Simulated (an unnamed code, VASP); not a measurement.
# IrO2: VASP beside the unnamed code

One calculation is typed for both programs; each brings its own data sets. How far apart do they land? The structure shown is the end of the unnamed-code relaxation below.

Calculated with the unnamed code; plane waves, with VASP 6.6.1 beside it; PBEsol.

### 1. Starting point

Symmetry: P4_2/mnm, No. 136, tetragonal system. Conventional cell: a = 4.338 Å, b = 4.338 Å, c = 3.213 Å, α = 90.00°, β = 90.00°, γ = 90.00°. Ir has 6 O at 1.92 to 1.98 Å nearest. O has 3 Ir at 1.92 to 1.98 Å nearest. Farther neighbours and most contacts between anions are not listed.

### 2. The unnamed code: relaxation, PBEsol

The unnamed code runs on its PAW soft_1 files.

This run makes the geometry at which the two programs are then compared.

input.yaml

```yaml
crystal:
  lattice:
    - [4.3376363, 0.0, 0.0]
    - [0.0, 4.3376363, 0.0]
    - [0.0, 0.0, 3.210398394]
  atoms:
    - { symbol: Ir, position: [0.0, 0.0, 0.0] }
    - { symbol: Ir, position: [0.5, 0.5, 0.5] }
    - { symbol: O, position: [0.3087919, 0.3087919, 0.0] }
    - { symbol: O, position: [0.1912081, 0.8087919, 0.5] }
    - { symbol: O, position: [0.6912081, 0.6912081, 0.0] }
    - { symbol: O, position: [0.8087919, 0.1912081, 0.5] }
kpoints:
  mp_grid: { grid: [10, 10, 14] }
scf:
  occupations: { method: fermi_dirac, width: 0.05 }
hamiltonian:
  xc: pbesol
  pseudopotentials: { kind: paw, paw: { folder: soft_1 }, xc_functional: pbe }
basis:
  ecutwfc: 600
output:
  forces: true
  stress: true
relax:
  f_tol: 0.005
  max_steps: 70
  cell: { stress_tol: 0.02, p_target: 0, fix: [a, b, alpha, beta, gamma] }
```

Launch:

```console
dft run input.yaml --threads 4 --pin off --max-ram 10240MiB --backend cpu --events-out ev --progress --plain --runs-dir out
```

Numbers of over 12 decimals in the logs are rounded to 6 here.

The log of the run:

```text
Engine: dft, aarch64-unknown-linux-gnu
Pseudopotentials: kind: paw
Pseudopotential: Ir, paw, valence charge 17, recommended cutoff 420 eV (normal), soft_1/Ir.paw
Pseudopotential: O, paw, valence charge 6, recommended cutoff 420 eV (normal), soft_1/O.paw
Functional definition: PBEsol
  exchange = pbesol_x
  correlation = pbesol_c
Crystal: 6 atoms, lattice volume = 60.404 Å³
Basis set: ecut = 600 eV, 2045 PW (Γ), exchange–correlation on 72×72×54 points (8 copies of the dense FFT grid, shifted against one another)
Bands: 35, of which v1, the nominal top of the filled ones, is band 29 counted from 1 (28 counted from 0)
Symmetry: 16 space group operations
Space group: P42/mnm (ITA 136), of the structure as read, at distance tolerance 3.9e-5 Å
k-points: 168 of 1400
Non-local potential: Ir, projectors of the file, l = 0: 3, l = 1: 2, l = 2: 2, l = 3: 1
Non-local potential: O, projectors of the file, l = 0: 2, l = 1: 2, l = 2: 1
PAW form: soft (Blöchl's): semilocal exchange-correlation on the pseudo side does not see the compensation charge
PAW frozen core: Ir, regenerated for the run's functional, and the local potential with it (the file was generated under x = pbe(κ = 0.804, μ = 0.219515), c = pbe(β = 0.066725))
PAW frozen core: O, regenerated for the run's functional, and the local potential with it (the file was generated under x = pbe(κ = 0.804, μ = 0.219515), c = pbe(β = 0.066725))
PAW one-centre angular grid: Ir, 590 points (default); XC on 64 Gauss nodes
PAW one-centre angular grid: O, 110 points (default); XC on 64 Gauss nodes
Initial density: superposition of atomic densities (chi_scale 0.1, normalization cell, long waves kept (reshape's long-wave potential 0.00 eV rms))
Initial wavefunctions: pseudopotential atomic-orbital guess
Functional: x = pbesol(κ = 0.804, μ = 0.123457), c = pbesol(β = 0.046)
SCF iter   1: F=—  HF=-25839.398004 eV  |F-HF|=—  |Δ(HF+E_count)|=         —  Δρ=9.30e-2  dr2=1.86e0  ethr=3.10e-3  ⟨swp⟩=6.0  Hψ=22297  notcnv=0
preconditioner: auto → Kerker (q_TF=auto, 2.710 Å⁻¹)  [metal: Δε(μ)=0.008 eV  Ē_g=11.390 eV  σ=0.050 eV  W_gap=0.04  n_scr=18 (ndim 8)  ℏωp=31.0 eV  f_vac=0.000  D(μ)=3.06/eV (n_scr^D=30)]
SCF iter   2: F=—  HF=-25839.206266 eV  |F-HF|=—  |Δ(HF+E_count)|=   1.92e-1  Δρ=5.05e-2  dr2=5.69e-1  ethr=3.10e-3  ⟨swp⟩=2.0  Hψ=7959  notcnv=0  defer=94
SCF iter   3: F=—  HF=-25839.144622 eV  |F-HF|=—  |Δ(HF+E_count)|=   6.16e-2  Δρ=5.83e-3  dr2=1.93e-2  ethr=9.80e-4  ⟨swp⟩=2.7  Hψ=9740  notcnv=0  defer=123
SCF iter   4: F=—  HF=-25839.148115 eV  |F-HF|=—  |Δ(HF+E_count)|=   3.49e-3  Δρ=1.64e-3  dr2=2.45e-3  ethr=3.34e-5  ⟨swp⟩=1.4  Hψ=7995  notcnv=0  defer=127
SCF iter   5: F=—  HF=-25839.148582 eV  |F-HF|=—  |Δ(HF+E_count)|=   4.67e-4  Δρ=4.94e-4  dr2=1.57e-4  ethr=4.23e-6  ⟨swp⟩=2.0  Hψ=8139  notcnv=0  defer=127
SCF iter   6: F=—  HF=-25839.148632 eV  |F-HF|=—  |Δ(HF+E_count)|=   4.93e-5  Δρ=1.43e-4  dr2=1.47e-5  ethr=2.71e-7  ⟨swp⟩=2.2  Hψ=8389  notcnv=0  defer=127
SCF iter   7: F=—  HF=-25839.148686 eV  |F-HF|=—  |Δ(HF+E_count)|=   5.47e-5  Δρ=3.35e-5  dr2=6.08e-7  ethr=2.53e-8  ⟨swp⟩=2.4  Hψ=8915  notcnv=0  defer=127
SCF iter   8: F=-25839.148687 eV  HF=-25839.148687 eV  |F-HF|=1.09e-8  |Δ(HF+E_count)|=   2.94e-7  Δρ=6.90e-6  dr2=1.69e-8  ethr=1.72e-10  ⟨swp⟩=4.6  Hψ=20477  notcnv=0
SCF 1 converged in 8 iterations: F = -25839.148687 eV  dr2 = 1.69e-8
  greatest PAW one-centre occupation: 1.000 electrons in one spin orbital (limit 2), on the Ir atom at site 1 (counted from 0), in its partial waves of l = 0
relax step   1: F+E_penalty+E_count = -25839.14868670 eV  Δ(F+E_penalty+E_count) = +0.000e0 eV  max|allowed force component| = 6.175e-1 eV/Å  Δτ_max = 0.0000 Å  P = +11.734 GPa  Ω = 60.404 Å³  fix = [a, b, alpha, beta, gamma]  reactions: a +19.100, b +19.100 GPa  (8 SCF iters, dr2 threshold 1.00e-7 eV, accepted)
[...]
relax step   4: F+E_penalty+E_count = -25839.18570950 eV  Δ(F+E_penalty+E_count) = -2.964e-5 eV  max|allowed force component| = 5.179e-4 eV/Å  Δτ_max = 0.0001 Å  P = +10.933 GPa  Ω = 60.460 Å³  energy of the carried Pulay correction = -1.028e-5 eV  fix = [a, b, alpha, beta, gamma]  reactions: a +16.411, b +16.411 GPa  (6 SCF iters, dr2 threshold 3.95e-7 eV, accepted)
[...]
relax step   5: F+E_penalty+E_count = -25839.18571006 eV  Δ(F+E_penalty+E_count) = -5.540e-7 eV  max|allowed force component| = 1.046e-5 eV/Å  Δτ_max = 0.0000 Å  P = +10.948 GPa  Ω = 60.458 Å³  energy of the carried Pulay correction = -9.910e-6 eV  fix = [a, b, alpha, beta, gamma]  reactions: a +16.421, b +16.421 GPa  (7 SCF iters, dr2 threshold 1.28e-9 eV, accepted)
[...]
relax step   6: F+E_penalty+E_count = -25839.18571944 eV  Δ(F+E_penalty+E_count) = -9.381e-6 eV  max|allowed force component| = 8.586e-6 eV/Å  Δτ_max = 0.0000 Å  P = +10.947 GPa  Ω = 60.458 Å³  fix = [a, b, alpha, beta, gamma]  reactions: a +16.419, b +16.419 GPa  stress off target by 1.48e-3 GPa on what of the cell is left free  SCF on the basis re-selected at this cell (its energy is not comparable with the rows above)  (8 SCF iters)
basis re-selected at this cell: Δ(F+E_penalty+E_count) = -9.381e-6 eV, ΔP = -0.001 GPa vs the last step (what re-selecting the basis moved, of the pressure what is left beyond the Pulay correction that the steps carried, after the strain that the cell walked since its last selection, with what the two solves' SCF thresholds leave and, on support functions, any second-order correction that the steps lacked; it is no m [...]
SCF converged after 8 iterations
Free energy (F): -25839.185719 eV
Harris-Foulkes:  -25839.185719 eV  (|F-HF|=7.28e-12)
Internal energy: -25839.163628 eV  (E = F + TS)
E sigma→0 (E₀):  -25839.174674 eV
Entropy (-TS):   -0.022091 eV (-3.682 meV/atom)
Fermi energy:    15.626500 eV
--- Per-component energies (eV) ---
  E_band       = -407.657804
  E_kinetic    = 1752.086375
  E_local      = -4310.153221  (includes V_loc(G=0)·N_el)
  E_nonlocal   = 600.500433
  E_hartree    = 1579.133662
  E_xc         = -736.951973
  E_vxc        = -870.653633  (∫ρ·V_xc dr)
  E_paw        = -18887.534265  (= ΣΔE_a)
  E_vpaw       = -737.706181  (= ΣTr[D̂ρ^β])
  E_aug_tail   = 0.001098  (compensation charges beyond the density's cutoff)
  E_ewald      = -5836.917585
  E_core_change = 0.671848  (= ΣΔE_core)
  E_smearing   = -0.022091  (= −TS)
  E_closure    = 0.000000  (closes the sum)
  Σ components = -25839.185719   (vs F -25839.185719, Δ=0.00e0)
--- Forces (eV/Å), atoms counted from 1 ---
  atom   1  Ir     0.00000000    -0.00000000     0.00000000
  atom   2  Ir     0.00000000     0.00000000     0.00000000
  atom   3  O      0.00000859     0.00000859     0.00000000
  atom   4  O     -0.00000859     0.00000859     0.00000000
  atom   5  O     -0.00000859    -0.00000859     0.00000000
  atom   6  O      0.00000859    -0.00000859     0.00000000
  max |Σ_I F_I| component: 1.21e-17 eV/Å
--- Stress (GPa, compression-positive) ---
       16.419332       0.000000       0.000000
        0.000000      16.419332       0.000000
        0.000000       0.000000       0.001476
  P = ⅓ Tr σ = 10.9467 GPa (109.467 kbar)
--- Relaxed structure (5 steps of the walk, 5 accepted, 1 SCFs on fresh bases) ---
  F+E_penalty+E_count = -25839.18571944 eV   max|allowed force component| = 8.586e-6 eV/Å   (the final SCF, on the basis selected at the relaxed cell)
  cell:  # Å, volume = 60.4581 Å³
    - [4.3376363, 0.0, 0.0]
    - [0.0, 4.3376363, 0.0]
    - [0.0, 0.0, 3.213275]
  atoms:
    - { symbol: Ir, position: [0, -1.162538564913939e-19, 0.0] }
    - { symbol: Ir, position: [0.5, 0.5, 0.5] }
    - { symbol: O, position: [0.312315, 0.312315, 0.0] }
    - { symbol: O, position: [0.187685, 0.812315, 0.5] }
    - { symbol: O, position: [0.687685, 0.687685, 0.0] }
    - { symbol: O, position: [0.812315, 0.187685, 0.5] }
```

Elapsed: 73 s, on 4 threads of Arm Neoverse N1, shared host; peak memory 0.72 GiB.

### 3. VASP: single point, PBEsol

The same cell, functional, mesh and smearing now go to VASP, with its own data sets.

Lines of VASP's logs that name or quote its potential files are left out.

INCAR

```
PREC = Accurate
ENCUT = 520
EDIFF = 1E-6
ISMEAR = -1
SIGMA = 0.05
LREAL = F
LASPH = T
NELM = 100
ALGO = Normal
ISIF = 2
LWAVE = F
LCHARG = F
GGA = PS
NBANDS = 30
```

POSCAR

```
IrO2
1.0
    4.3376363000      0.0000000000      0.0000000000
    0.0000000000      4.3376363000      0.0000000000
    0.0000000000      0.0000000000      3.2132750578
Ir O
2 4
Direct
    0.0000000000      0.0000000000      0.0000000000
    0.5000000000      0.5000000000      0.5000000000
    0.3123147667      0.3123147667      0.0000000000
    0.1876852333      0.8123147667      0.5000000000
    0.6876852333      0.6876852333      0.0000000000
    0.8123147667      0.1876852333      0.5000000000
```

KPOINTS

```
Automatic mesh
0
Gamma
  10 10 14
```

The projector-augmented-wave data sets are Ir and O (PBE family, release 64).

Launch:

```console
mpirun -np 1 vasp_std > vasp.out
```

The log of the run:

```text
[banner, memory and clock lines left out]
POSCAR found type information on POSCAR IrO
 POSCAR found :  2 types and       6 ions
|                                                                             |
|                                                                             |
|     You enforced a specific xc type in the INCAR file but a different       |
|     [... a line on the potential file left out ...]
|     I HOPE YOU KNOW WHAT YOU ARE DOING!                                     |
|                                                                             |

 LDA part: xc-table for (Slater+PW92), standard interpolation
 POSCAR, INCAR and KPOINTS ok, starting setup
 FFT: planning ... GRIDC
 FFT: planning ... GRID_SOFT
 FFT: planning ... GRID
 WAVECAR not read
 entering main loop
N       E                     dE             d eps       ncg     rms          rms(c)
DAV:   1     0.437300026641E+03    0.43730E+03   -0.21161E+04 10104   0.141E+03
DAV:   2    -0.121880658735E+02   -0.44949E+03   -0.42545E+03 10314   0.403E+02
DAV:   3    -0.514981711074E+02   -0.39310E+02   -0.37904E+02 12258   0.132E+02
DAV:   4    -0.526036163040E+02   -0.11054E+01   -0.11005E+01 11976   0.235E+01
DAV:   5    -0.526275893361E+02   -0.23973E-01   -0.23957E-01 12372   0.322E+00    0.539E+01
DAV:   6    -0.459268191270E+02    0.67008E+01   -0.24269E+01 15312   0.504E+01    0.228E+01
DAV:   7    -0.454675995575E+02    0.45922E+00   -0.32330E+00 15408   0.229E+01    0.159E+01
DAV:   8    -0.453396292690E+02    0.12797E+00   -0.37575E-01 15502   0.702E+00    0.702E-01
DAV:   9    -0.453357990977E+02    0.38302E-02   -0.27572E-02 11004   0.110E+00    0.316E-01
DAV:  10    -0.453347939248E+02    0.10052E-02   -0.72996E-03 12148   0.833E-01    0.286E-01
DAV:  11    -0.453346798055E+02    0.11412E-03   -0.45757E-04 15066   0.244E-01    0.780E-02
DAV:  12    -0.453346762609E+02    0.35445E-05   -0.38946E-05 11378   0.466E-02    0.121E-02
DAV:  13    -0.453346760929E+02    0.16807E-06   -0.27674E-06 10318   0.129E-02
   1 F= -.45334676E+02 E0= -.45323563E+02  d E =-.222254E-01
```

From OUTCAR (step 3):

```text
 ion  position               nearest neighbor table
   1  0.000  0.000  0.000-   3 1.92   5 1.92   4 1.98   6 1.98   4 1.98   6 1.98
   2  0.500  0.500  0.500-   4 1.92   6 1.92   5 1.98   3 1.98   3 1.98   5 1.98
   3  0.312  0.312  0.000-   1 1.92   2 1.98   2 1.98
   4  0.188  0.812  0.500-   2 1.92   1 1.98   1 1.98
   5  0.688  0.688  0.000-   1 1.92   2 1.98   2 1.98
   6  0.812  0.188  0.500-   2 1.92   1 1.98   1 1.98

----------------------------------------------------------------------------------------

  volume of cell :      60.4581

  direct lattice vectors                    reciprocal lattice vectors
     4.337636300  0.000000000  0.000000000     0.230540306  0.000000000  0.000000000
     0.000000000  4.337636300  0.000000000     0.000000000  0.230540306  0.000000000
     0.000000000  0.000000000  3.213275058     0.000000000  0.000000000  0.311208963

 Following reciprocal coordinates:
            Coordinates               Weight
  0.000000  0.000000  0.000000      1.000000
  0.100000  0.000000  0.000000      4.000000
  0.200000  0.000000  0.000000      4.000000
  0.300000  0.000000  0.000000      4.000000
  0.400000  0.000000  0.000000      4.000000
  0.500000  0.000000  0.000000      2.000000
  0.100000  0.100000  0.000000      4.000000
  0.200000  0.100000  0.000000      8.000000
  0.300000  0.100000  0.000000      8.000000
  0.400000  0.100000  0.000000      8.000000
  0.500000  0.100000  0.000000      4.000000
  0.200000  0.200000  0.000000      4.000000
  0.300000  0.200000  0.000000      8.000000
  0.400000  0.200000  0.000000      8.000000
[...]
4     -12.4551      2.00000
      5      -3.0586      2.00000
      6      -3.0586      2.00000
      7      -1.7552      2.00000
      8      -1.7552      2.00000
      9       0.5352      2.00000
     10       0.5352      2.00000
     11       1.6894      2.00000
     12       1.6894      2.00000
     13       1.7890      2.00000
     14       1.7890      2.00000
     15       2.8409      2.00000
     16       2.8409      2.00000
     17       4.7373      2.00000
     18       4.7373      2.00000
     19       4.9259      2.00000
     20       4.9259      2.00000
     21       6.9127      1.00751
     22       6.9127      1.00751
     23      10.1908      0.00000
     24      10.1908      0.00000
     25      11.1228      0.00000
     26      11.1228      0.00000
     27      15.0995      0.00000
     28      15.0995      0.00000
     29      16.8945      0.00000
     30      16.8945      0.00000

 k-point    19 :       0.4000    0.4000    0.0000
  band No.  band energies     occupation
      1     -14.1671      2.00000
      2     -14.0033      2.00000
      3     -12.4716      2.00000
      4     -12.3221      2.00000
      5      -3.4498      2.00000
      6      -3.0584      2.00000
      7      -1.8269      2.00000
      8      -1.7657      2.00000
      9       0.4723      2.00000
     10       1.1529      2.00000
     11       1.4586      2.00000
     12       1.6806      2.00000
     13       2.1051      2.00000
     14       2.1947      2.00000
     15       2.5133      2.00000
     16       3.3908      2.00000
     17       4.2555      2.00000
     18       4.4506      2.00000
     19       4.7429      2.00000
     20       4.9219      2.00000
     21       6.8511      1.55310
     22       7.1322      0.02484
     23       9.6999      0.00000
     24      10.2973      0.00000
     25      11.1211      0.00000
     26      11.3399      0.00000
     27      15.0634      0.00000
     28      15.7080      0.00000
     29      16.3863      0.00000
     30      17.0838      0.00000

 k-point    20 :       0.5000    0.4000    0.0000
  band No.  band energies     occupation
      1     -14.0978      2.00000
      2     -14.0978      2.00000
      3     -12.3715      2.00000
      4     -12.3715      2.00000
      5      -3.3480      2.00000
      6      -3.3480      2.00000
      7      -1.8166      2.00000
      8      -1.8166      2.00000
      9       0.9091      2.00000
     10       0.9091      2.00000
     11       1.7596      2.00000
     12       1.7596      2.00000
     13       1.9719      2.00000
     14       1.9719      2.00000
     15       3.0605      2.00000
     16       3.0605      2.00000
     17       4.4049      2.00000
     18       4.4049      2.00000
     19       4.6281      2.00000
     20       4.6281      2.00000
     21       7.0255      0.19205
     22       7.0255      0.19205
     23       9.9169      0.00000
     24       9.9169      0.00000
     25      11.2797      0.00000
     26      11.2797      0.00000
     27      15.4703      0.00000
     28      15.4703      0.00000
     29      16.7099      0.00000
     30      16.7099      0.00000

 k-point    21 :       0.5000    0.5000    0.0000
  band No.  band energies     occupation
      1     -14.1123      2.00000
      2     -14.1123      2.00000
      3     -12.3403      2.00000
      4     -12.3403      2.00000
      5      -3.4498      2.00000
      6      -3.4498      2.00000
      7      -1.8390      2.00000
      8      -1.8390      2.00000
      9       1.2643      2.00000
     10       1.2643      2.00000
     11       1.4337      2.00000
     12       1.4337      2.00000
     13       2.0968      2.00000
     14       2.0968      2.00000
     15       3.3229      2.00000
     16       3.3229      2.00000
     17       4.2616      2.00000
     18       4.2616      2.00000
     19       4.4340      2.00000
     20       4.4340      2.00000
     21       7.0643      0.09318
     22       7.0643      0.09318
     23       9.8154      0.00000
     24       9.8154      0.00000
     25      11.3380      0.00000
     26      11.3380      0.00000
     27      15.6440      0.00000
     28      15.6440      0.00000
     29      16.5946      0.00000
     30      16.5946      0.00000

 [... further k-points ...]

------------------------ aborting loop because EDIFF is reached ----------------------------------------

  FORCE on cell =-STRESS in cart. coord.  units (eV):
  Direction    XX          YY          ZZ          XY          YZ          ZX
  --------------------------------------------------------------------------------------
  augment   105.12385   105.12385   101.92741    -0.00000    -0.00000     0.00000
  -------------------------------------------------------------------------------------
  Total        7.3761418      7.3761418      1.6216412      0.0000000      0.0000000      0.0000000
  in kB      195.4725003    195.4725003     42.9745351      0.0000000      0.0000000      0.0000000
  external PRESSURE =     144.6398453 kB  Pullay stress =       0.0000000 kB

 VOLUME and BASIS-vectors are now :
 -----------------------------------------------------------------------------
  energy-cutoff  :      520.00
  volume of cell :       60.46
      direct lattice vectors                 reciprocal lattice vectors
     4.337636300  0.000000000  0.000000000     0.230540306  0.000000000  0.000000000
     0.000000000  4.337636300  0.000000000     0.000000000  0.230540306  0.000000000
     0.000000000  0.000000000  3.213275058     0.000000000  0.000000000  0.311208963

 POSITION                                       TOTAL-FORCE (eV/Angst)
 -----------------------------------------------------------------------------------
      0.00000      0.00000      0.00000         0.000000     -0.000000      0.000000
      2.16882      2.16882      1.60664         0.000000     -0.000000      0.000000
      1.35471      1.35471      0.00000         0.023941      0.023941      0.000000
      0.81411      3.52353      1.60664        -0.023941      0.023941      0.000000
      2.98293      2.98293      0.00000        -0.023941     -0.023941     -0.000000
      3.52353      0.81411      1.60664         0.023941     -0.023941     -0.000000
 -----------------------------------------------------------------------------------
    total drift:                                0.000000     -0.000000      0.000000

  FREE ENERGIE OF THE ION-ELECTRON SYSTEM (eV)
  ---------------------------------------------------
  free  energy   TOTEN  =       -45.3346760929 eV

  energy  without entropy=      -45.3124506793  energy(sigma->0) =      -45.32356339

[... 3 further parts left out ...]
```

This run has no spin polarisation, so a moment on Ir, if there is one, isn't seen.

### 4. Differences

Known differences besides the potentials themselves: the data sets hold 58 valence electrons in the unnamed code (on its PAW soft_1 files) and 42 in VASP; the cutoff is 600 eV in the unnamed code and 520 eV in VASP; the unnamed code makes its cores anew for this functional, VASP keeps those of its PBE data sets; the unnamed code's pressure holds a Pulay correction, VASP's none. Total energies have different zeros and are not compared.

Both answers:

| quantity | unnamed code | VASP | difference |
| --- | --- | --- | --- |
| pressure (GPa) | 10.95 | 14.46 | -3.52 |

The largest component of a force difference here is 24 meV/Å.

### 5. Results

```
r.m.s. force difference (single point, PBEsol) : 16 meV/Å
difference in pressure (single point, PBEsol)  : -3.5 GPa
```

In words: The difference in pressure is -3.5 GPa (single point, PBEsol), beyond the 1 GPa picked in this series as the mark of a large difference. The data sets hold unlike numbers of valence electrons (58 in the unnamed code and 42 in VASP), so part of the differences may come from the potentials. By the marks of this series, far apart in the single point, PBEsol pair: the r.m.s. force difference, 16 meV/Å and the difference in pressure, -3.5 GPa. What causes the difference of the single point, PBEsol pair stays open here. How closely two codes agree says nothing of how well the functional describes the real material.

[Lines on the potential files, build, host, timing and source positions are cut from VASP's logs without a mark.]

[Logs are printed without paths, hosts, clocks, repeated set-up lines and the standing remarks that a program may print on its own settings, such as how far it seeks lower states.]

[Hosts, paths, dates, database ids (printed as entryN), source tags and the programs' standing remarks are cut or masked in the printed files.]

[VASP runs that did not converge can be left out without a line of their own.]
